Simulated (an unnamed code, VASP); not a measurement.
**HfO2: VASP beside the unnamed code**

Aim: how closely do two programs agree when they are given the same cell, functional and k mesh? The cell is taken from a series of runs on this material, whose earlier steps may have relaxed, scaled, displaced or heated it; both programs get it as it stands.

Calculated with the unnamed code; plane waves, with VASP 6.6.1 beside it; PBEsol.

### 1. The starting structure

The structure is monoclinic, space group P2_1/c (No. 14). Conventional cell: a = 5.096 Å, b = 5.178 Å, c = 5.271 Å, α = 90.00°, β = 99.61°, γ = 90.00°. Nearest to Hf lie 7 O at 2.04 to 2.23 Å. Nearest to O lie 4 Hf at 2.14 to 2.23 Å. Nearest to O lie 3 Hf at 2.04 to 2.13 Å. Farther neighbours and most contacts between anions are not listed.

Coordinates:

```cif
data_structure
_symmetry_space_group_name_H-M 'P2_1/c'
_symmetry_Int_Tables_number 14
_cell_length_a 5.0964
_cell_length_b 5.1778
_cell_length_c 5.2715
_cell_angle_alpha 90.000
_cell_angle_beta 99.613
_cell_angle_gamma 90.000
_cell_volume 137.15
loop_
_atom_site_label
_atom_site_type_symbol
_atom_site_symmetry_multiplicity
_atom_site_Wyckoff_symbol
_atom_site_fract_x
_atom_site_fract_y
_atom_site_fract_z
_atom_site_occupancy
Hf1 Hf 4 e 0.27715 0.04296 0.20817 1
O1 O 4 e 0.44713 0.75819 0.47999 1
O2 O 4 e 0.07124 0.33734 0.34088 1
```

### 2. The unnamed code: dielectric response, PBEsol

The unnamed code runs on its PAW soft_1 files.

The response to a field tests empty states and converges slowly with the mesh.

The input, input.yaml:

```yaml
crystal:
  lattice:
    - [5.0963588382, 0.0, -0.012385509]
    - [0.0, 5.1777754835, 0.0]
    - [-0.8676497601, 0.0, 5.199575159]
  atoms:
    - { symbol: Hf, position: [0.2771455083, 0.042959699, 0.2081749593] }
    - { symbol: Hf, position: [0.7228544917, 0.542959699, 0.2918250407] }
    - { symbol: Hf, position: [0.7228544917, 0.957040301, 0.7918250407] }
    - { symbol: Hf, position: [0.2771455083, 0.457040301, 0.7081749593] }
    - { symbol: O, position: [0.4471325463, 0.7581891023, 0.4799921158] }
    - { symbol: O, position: [0.5528674537, 0.2581891023, 0.0200078842] }
    - { symbol: O, position: [0.5528674537, 0.2418108977, 0.5200078842] }
    - { symbol: O, position: [0.4471325463, 0.7418108977, 0.9799921158] }
    - { symbol: O, position: [0.0712386887, 0.3373440115, 0.3408778526] }
    - { symbol: O, position: [0.9287613113, 0.8373440115, 0.1591221474] }
    - { symbol: O, position: [0.9287613113, 0.6626559885, 0.6591221474] }
    - { symbol: O, position: [0.0712386887, 0.1626559885, 0.8408778526] }
kpoints:
  mp_grid: { grid: [4, 4, 4] }
scf:
  occupations: { method: fixed }
hamiltonian:
  xc: pbesol
  pseudopotentials: { kind: paw, paw: { folder: soft_1 }, xc_functional: pbe }
dielectric: {}
```

On the command line:

```sh
dft run input.yaml --threads 4 --pin off --max-ram 16384MiB --backend cpu --events-out ev --progress --plain --runs-dir out
```

Numbers of over 12 decimals in the logs are rounded to 6 here.

Log:

```text
Engine: dft, x86_64-unknown-linux-gnu
Pseudopotentials: kind: paw
Pseudopotential: Hf, paw, valence charge 26, recommended cutoff 420 eV (normal), soft_1/Hf.paw
Pseudopotential: O, paw, valence charge 6, recommended cutoff 420 eV (normal), soft_1/O.paw
Functional definition: PBEsol
  exchange = pbesol_x
  correlation = pbesol_c
Crystal: 12 atoms, lattice volume = 137.150 Å³
Basis set: ecut = 420 eV, 2689 PW (Γ), exchange–correlation on 72×72×72 points (8 copies of the dense FFT grid, shifted against one another)
Bands: 92, of which v1, the nominal top of the filled ones, is band 76 counted from 1 (75 counted from 0)
Symmetry: 4 space group operations
k-points: 36 of 64 (irreducible under 1 space group operation, time reversal used)
Non-local potential: Hf, projectors of the file, l = 0: 3, l = 1: 2, l = 2: 2, l = 3: 3
Non-local potential: O, projectors of the file, l = 0: 2, l = 1: 2, l = 2: 1
PAW form: soft (Blöchl's): semilocal exchange-correlation on the pseudo side does not see the compensation charge
PAW frozen core: Hf, regenerated for the run's functional, and the local potential with it (the file was generated under x = pbe(κ = 0.804, μ = 0.219515), c = pbe(β = 0.066725))
PAW frozen core: O, regenerated for the run's functional, and the local potential with it (the file was generated under x = pbe(κ = 0.804, μ = 0.219515), c = pbe(β = 0.066725))
PAW one-centre angular grid: Hf, 590 points (default); XC on 64 Gauss nodes
PAW one-centre angular grid: O, 110 points (default); XC on 64 Gauss nodes
Initial density: superposition of atomic densities (chi_scale 0.1, normalization cell, long waves kept (reshape's long-wave potential 0.02 eV rms))
Initial wavefunctions: pseudopotential atomic-orbital guess
Functional: x = pbesol(κ = 0.804, μ = 0.123457), c = pbesol(β = 0.046)
SCF iter   1: F=—  HF=-66907.277881 eV  |F-HF|=—  |Δ(HF+E_count)|=         —  Δρ=9.33e-2  dr2=9.75e0  ethr=3.10e-3  ⟨swp⟩=4.1  Hψ=9322  notcnv=0  defer=427
preconditioner: auto → Resta (q_TF=auto, 2.775 Å⁻¹)  ε∞=4.9  [insulator: Δε(μ)=2.963 eV  Ē_g=19.215 eV  n_scr=48 (ndim 8)  ℏωp=38.0 eV  f_vac=0.007  ε∞_Penn≈4.9]
SCF iter   2: F=—  HF=-66905.030663 eV  |F-HF|=—  |Δ(HF+E_count)|=    2.25e0  Δρ=4.16e-2  dr2=2.23e0  ethr=3.10e-3  ⟨swp⟩=2.0  Hψ=6608  notcnv=0  defer=417
SCF iter   3: F=—  HF=-66904.399870 eV  |F-HF|=—  |Δ(HF+E_count)|=   6.31e-1  Δρ=2.22e-2  dr2=6.78e-1  ethr=1.47e-3  ⟨swp⟩=2.0  Hψ=4998  notcnv=0  defer=497
SCF iter   4: F=—  HF=-66904.240288 eV  |F-HF|=—  |Δ(HF+E_count)|=   1.60e-1  Δρ=8.09e-3  dr2=6.31e-2  ethr=4.46e-4  ⟨swp⟩=2.6  Hψ=5789  notcnv=0  defer=498
SCF iter   5: F=—  HF=-66904.269174 eV  |F-HF|=—  |Δ(HF+E_count)|=   2.89e-2  Δρ=3.73e-3  dr2=2.17e-2  ethr=4.15e-5  ⟨swp⟩=2.0  Hψ=5295  notcnv=0  defer=502
SCF iter   6: F=—  HF=-66904.258869 eV  |F-HF|=—  |Δ(HF+E_count)|=   1.03e-2  Δρ=8.27e-4  dr2=9.65e-4  ethr=1.43e-5  ⟨swp⟩=2.0  Hψ=5739  notcnv=0  defer=504
SCF iter   7: F=—  HF=-66904.260248 eV  |F-HF|=—  |Δ(HF+E_count)|=   1.38e-3  Δρ=4.81e-4  dr2=2.88e-4  ethr=6.35e-7  ⟨swp⟩=2.0  Hψ=5842  notcnv=0  defer=503
SCF iter   8: F=—  HF=-66904.260316 eV  |F-HF|=—  |Δ(HF+E_count)|=   6.82e-5  Δρ=1.92e-4  dr2=3.89e-5  ethr=1.89e-7  ⟨swp⟩=2.0  Hψ=5027  notcnv=0  defer=383
SCF iter   9: F=—  HF=-66904.260313 eV  |F-HF|=—  |Δ(HF+E_count)|=   3.20e-6  Δρ=7.35e-5  dr2=6.76e-6  ethr=2.56e-8  ⟨swp⟩=2.0  Hψ=5091  notcnv=0  defer=381
SCF iter  10: F=—  HF=-66904.260318 eV  |F-HF|=—  |Δ(HF+E_count)|=   4.86e-6  Δρ=1.36e-5  dr2=2.69e-7  ethr=4.45e-9  ⟨swp⟩=2.0  Hψ=4488  notcnv=0  defer=381
[...]
SCF iter  12: F=—  HF=-66904.260318 eV  |F-HF|=—  |Δ(HF+E_count)|=   1.29e-8  Δρ=1.08e-6  dr2=1.23e-9  ethr=1.20e-11  ⟨swp⟩=2.1  Hψ=5358  notcnv=0  defer=381
SCF iter  13: F=—  HF=-66904.260318 eV  |F-HF|=—  |Δ(HF+E_count)|=  3.20e-10  Δρ=5.26e-7  dr2=2.52e-10  ethr=1.00e-12  ⟨swp⟩=2.0  Hψ=5346  notcnv=0  defer=381
SCF iter  14: F=—  HF=-66904.260318 eV  |F-HF|=—  |Δ(HF+E_count)|=  8.73e-11  Δρ=2.22e-7  dr2=4.85e-11  ethr=1.00e-12  ⟨swp⟩=11.4  Hψ=14763  notcnv=0
SCF iter  15: F=-66904.260318 eV  HF=-66904.260318 eV  |F-HF|=0.00e0  |Δ(HF+E_count)|=  4.37e-11  Δρ=7.40e-8  dr2=6.34e-12  ethr=1.00e-12  ⟨swp⟩=3.9  Hψ=7950  notcnv=0
SCF 1 converged in 15 iterations: F = -66904.260318 eV  dr2 = 6.34e-12
  greatest PAW one-centre occupation: 0.999 electrons in one spin orbital (limit 2), on the Hf atom at site 3 (counted from 0), in its partial waves of l = 3
NSCF: frozen V_eff on 2 k-points
DFPT response loops at Γ: preconditioner auto → Resta (q_TF=auto, 2.775 Å⁻¹)  ε∞=3.9 (no band partly filled); β = 1.00, the filter's whole step (`scf.mixing.beta` (0.50) is not read by the response loops at its default; to damp them type it under 1.00, their step now; it binds the ground state too); Broyden in place of MSR1
── the response to a field inside a basis, on 6×6×6 k-points: an SCF that follows is theirs, and a resumed run solves both again ──
Bands: 77, of which v1, the nominal top of the filled ones, is band 76 counted from 1 (75 counted from 0)
k-points: 54 of 216
Initial density: handed on by an earlier stage of this run
Initial wavefunctions: pseudopotential atomic-orbital guess (no wavefunctions were taken with the density)
Eigensolver: Dense (54 Hₖ)
SCF iter   1: F=—  HF=-66904.060633 eV  |F-HF|=—  |Δ(HF+E_count)|=         —  Δρ=5.19e-4  dr2=6.78e-5  ethr=1.00e-1
preconditioner: auto → Resta (q_TF=auto, 2.775 Å⁻¹)  ε∞=6.7  [insulator: Δε(μ)=4.069 eV  Ē_g=15.976 eV  n_scr=48 (ndim 8)  ℏωp=38.0 eV  f_vac=0.073  ε∞_Penn≈6.7]
SCF iter   2: F=—  HF=-66904.060637 eV  |F-HF|=—  |Δ(HF+E_count)|=   3.97e-6  Δρ=2.80e-4  dr2=2.37e-5  ethr=4.46e-8
SCF iter   3: F=—  HF=-66904.060646 eV  |F-HF|=—  |Δ(HF+E_count)|=   8.86e-6  Δρ=1.63e-4  dr2=7.44e-6  ethr=1.56e-8
SCF iter   4: F=—  HF=-66904.060651 eV  |F-HF|=—  |Δ(HF+E_count)|=   5.20e-6  Δρ=7.21e-5  dr2=2.04e-6  ethr=4.90e-9
SCF iter   5: F=—  HF=-66904.060652 eV  |F-HF|=—  |Δ(HF+E_count)|=   8.97e-7  Δρ=1.50e-5  dr2=1.16e-7  ethr=1.34e-9
SCF iter   6: F=-66904.060652 eV  HF=-66904.060652 eV  |F-HF|=1.46e-10  |Δ(HF+E_count)|=   4.02e-8  Δρ=2.19e-6  dr2=4.22e-9  ethr=7.65e-11
SCF 1 converged in 6 iterations: F = -66904.060652 eV  dr2 = 4.22e-9
  greatest PAW one-centre occupation: 0.999 electrons in one spin orbital (limit 2), on the Hf atom at site 3 (counted from 0), in its partial waves of l = 0
DFPT response loops at Γ: preconditioner auto → Resta (q_TF=auto, 2.775 Å⁻¹)  ε∞=3.8 (no band partly filled); β = 1.00, the filter's whole step (`scf.mixing.beta` (0.50) is not read by the response loops at its default; to damp them type it under 1.00, their step now; it binds the ground state too); Broyden in place of MSR1
SCF converged after 15 iterations
Free energy (F): -66904.260318 eV
Harris-Foulkes:  -66904.260318 eV  (|F-HF|=0.00e0)
Internal energy: -66904.260318 eV  (E = F + TS)
E sigma→0 (E₀):  -66904.260318 eV
Fermi energy:    12.992995 eV
--- Per-component energies (eV) ---
  E_band       = -158.416831
  E_kinetic    = 2970.991045
  E_local      = -29484.264070  (includes V_loc(G=0)·N_el)
  E_nonlocal   = 705.722732
  E_hartree    = 14003.660805
  E_xc         = -1623.464252
  E_vxc        = -1743.967772  (∫ρ·V_xc dr)
  E_paw        = -31573.283567  (= ΣΔE_a)
  E_vpaw       = -614.226914  (= ΣTr[D̂ρ^β])
  E_aug_tail   = 0.006529  (compensation charges beyond the density's cutoff)
  E_ewald      = -21908.916068
  E_core_change = 5.286528  (= ΣΔE_core)
  E_smearing   = -0.000000  (= −TS)
  E_closure    = -0.000000  (closes the sum)
  Σ components = -66904.260318   (vs F -66904.260318, Δ=0.00e0)
--- Band table (eV; the first three rows and the last of 36) ---
  k-point 0: bands = [... 72 lower, 12.4155, 12.4924, 12.8110, 12.9930, 17.4365, 18.0812, 18.1700, 18.4810, ... 12 higher]
  k-point 1: bands = [... 72 lower, 12.1553, 12.4173, 12.6286, 12.7933, 17.5298, 17.8779, 18.0843, 18.5085, ... 12 higher]
  k-point 2: bands = [... 72 lower, 12.1137, 12.1137, 12.5065, 12.5065, 17.6838, 17.6838, 18.1985, 18.1985, ... 12 higher]
  k-point 35: bands = [... 72 lower, 11.9063, 11.9063, 12.2648, 12.2648, 17.5120, 17.5120, 18.2208, 18.2208, ... 12 higher]
--- Dielectric response (ions clamped): 3 representative field directions + reference, inside a basis on a mesh of 216 k-points (Σ response iterations 18) ---
  ε∞ (high-frequency dielectric tensor):
        5.039960    -0.000000     0.142161
       -0.000000     5.065654    -0.000000
        0.142161    -0.000000     4.747230
  Born effective charges Z* (e; rows j = field, columns β = displacement):
    site 0:
         5.33888   -0.38280    0.22823
        -0.14187    5.33172    0.16910
         0.23916    0.35823    4.78776
    site 1:
         5.33888    0.38280    0.22823
         0.14187    5.33172   -0.16910
         0.23916   -0.35823    4.78776
    site 2:
         5.33888   -0.38280    0.22823
        -0.14187    5.33172    0.16910
         0.23916    0.35823    4.78776
    site 3:
         5.33888    0.38280    0.22823
         0.14187    5.33172   -0.16910
         0.23916   -0.35823    4.78776
    site 4:
        -2.38067    0.12161   -0.00306
         0.18558   -2.73759    0.35520
        -0.04960    0.42485   -2.54253
    site 5:
        -2.38067   -0.12161   -0.00306
        -0.18558   -2.73759   -0.35520
        -0.04960   -0.42485   -2.54253
    site 6:
        -2.38067    0.12161   -0.00306
         0.18558   -2.73759    0.35520
        -0.04960    0.42485   -2.54253
    site 7:
[...]
site 8:
[...]
site 9:
[...]
-1.30693   -2.59414    0.66913
        -0.18955    0.66666   -2.24523
    site 10:
        -2.95821    1.07302   -0.22518
         1.30693   -2.59414   -0.66913
        -0.18955   -0.66666   -2.24523
    site 11:
        -2.95821   -1.07302   -0.22518
        -1.30693   -2.59414    0.66913
        -0.18955    0.66666   -2.24523
  Z* charge neutrality: 5.136e-3 e pre-enforcement
  solved inside a basis spanned on kpoints, on 6×6×6 k-points, taken by the longest dipole's decay: ε∞ is read to err by 1.5e-2, Z* by 1.4e-1 e (field_mesh: kpoints solves on kpoints); Z* is corrected for what the basis lacks
```

Elapsed: 2.6 min, on 4 threads of Intel Xeon Platinum 8375C at 2.90GHz (Ice Lake), shared host; peak memory 2.3 GiB.

[end of part 1 of 2]

[Lines on the potential files, build, host, timing and source positions are cut from VASP's logs without a mark.]

[Logs are printed without paths, hosts, clocks, repeated set-up lines and the standing remarks that a program may print on its own settings, such as how far it seeks lower states.]

[Hosts, paths, dates, database ids (printed as entryN), source tags and the programs' standing remarks are cut or masked in the printed files.]

[VASP runs that did not converge can be left out without a line of their own.]
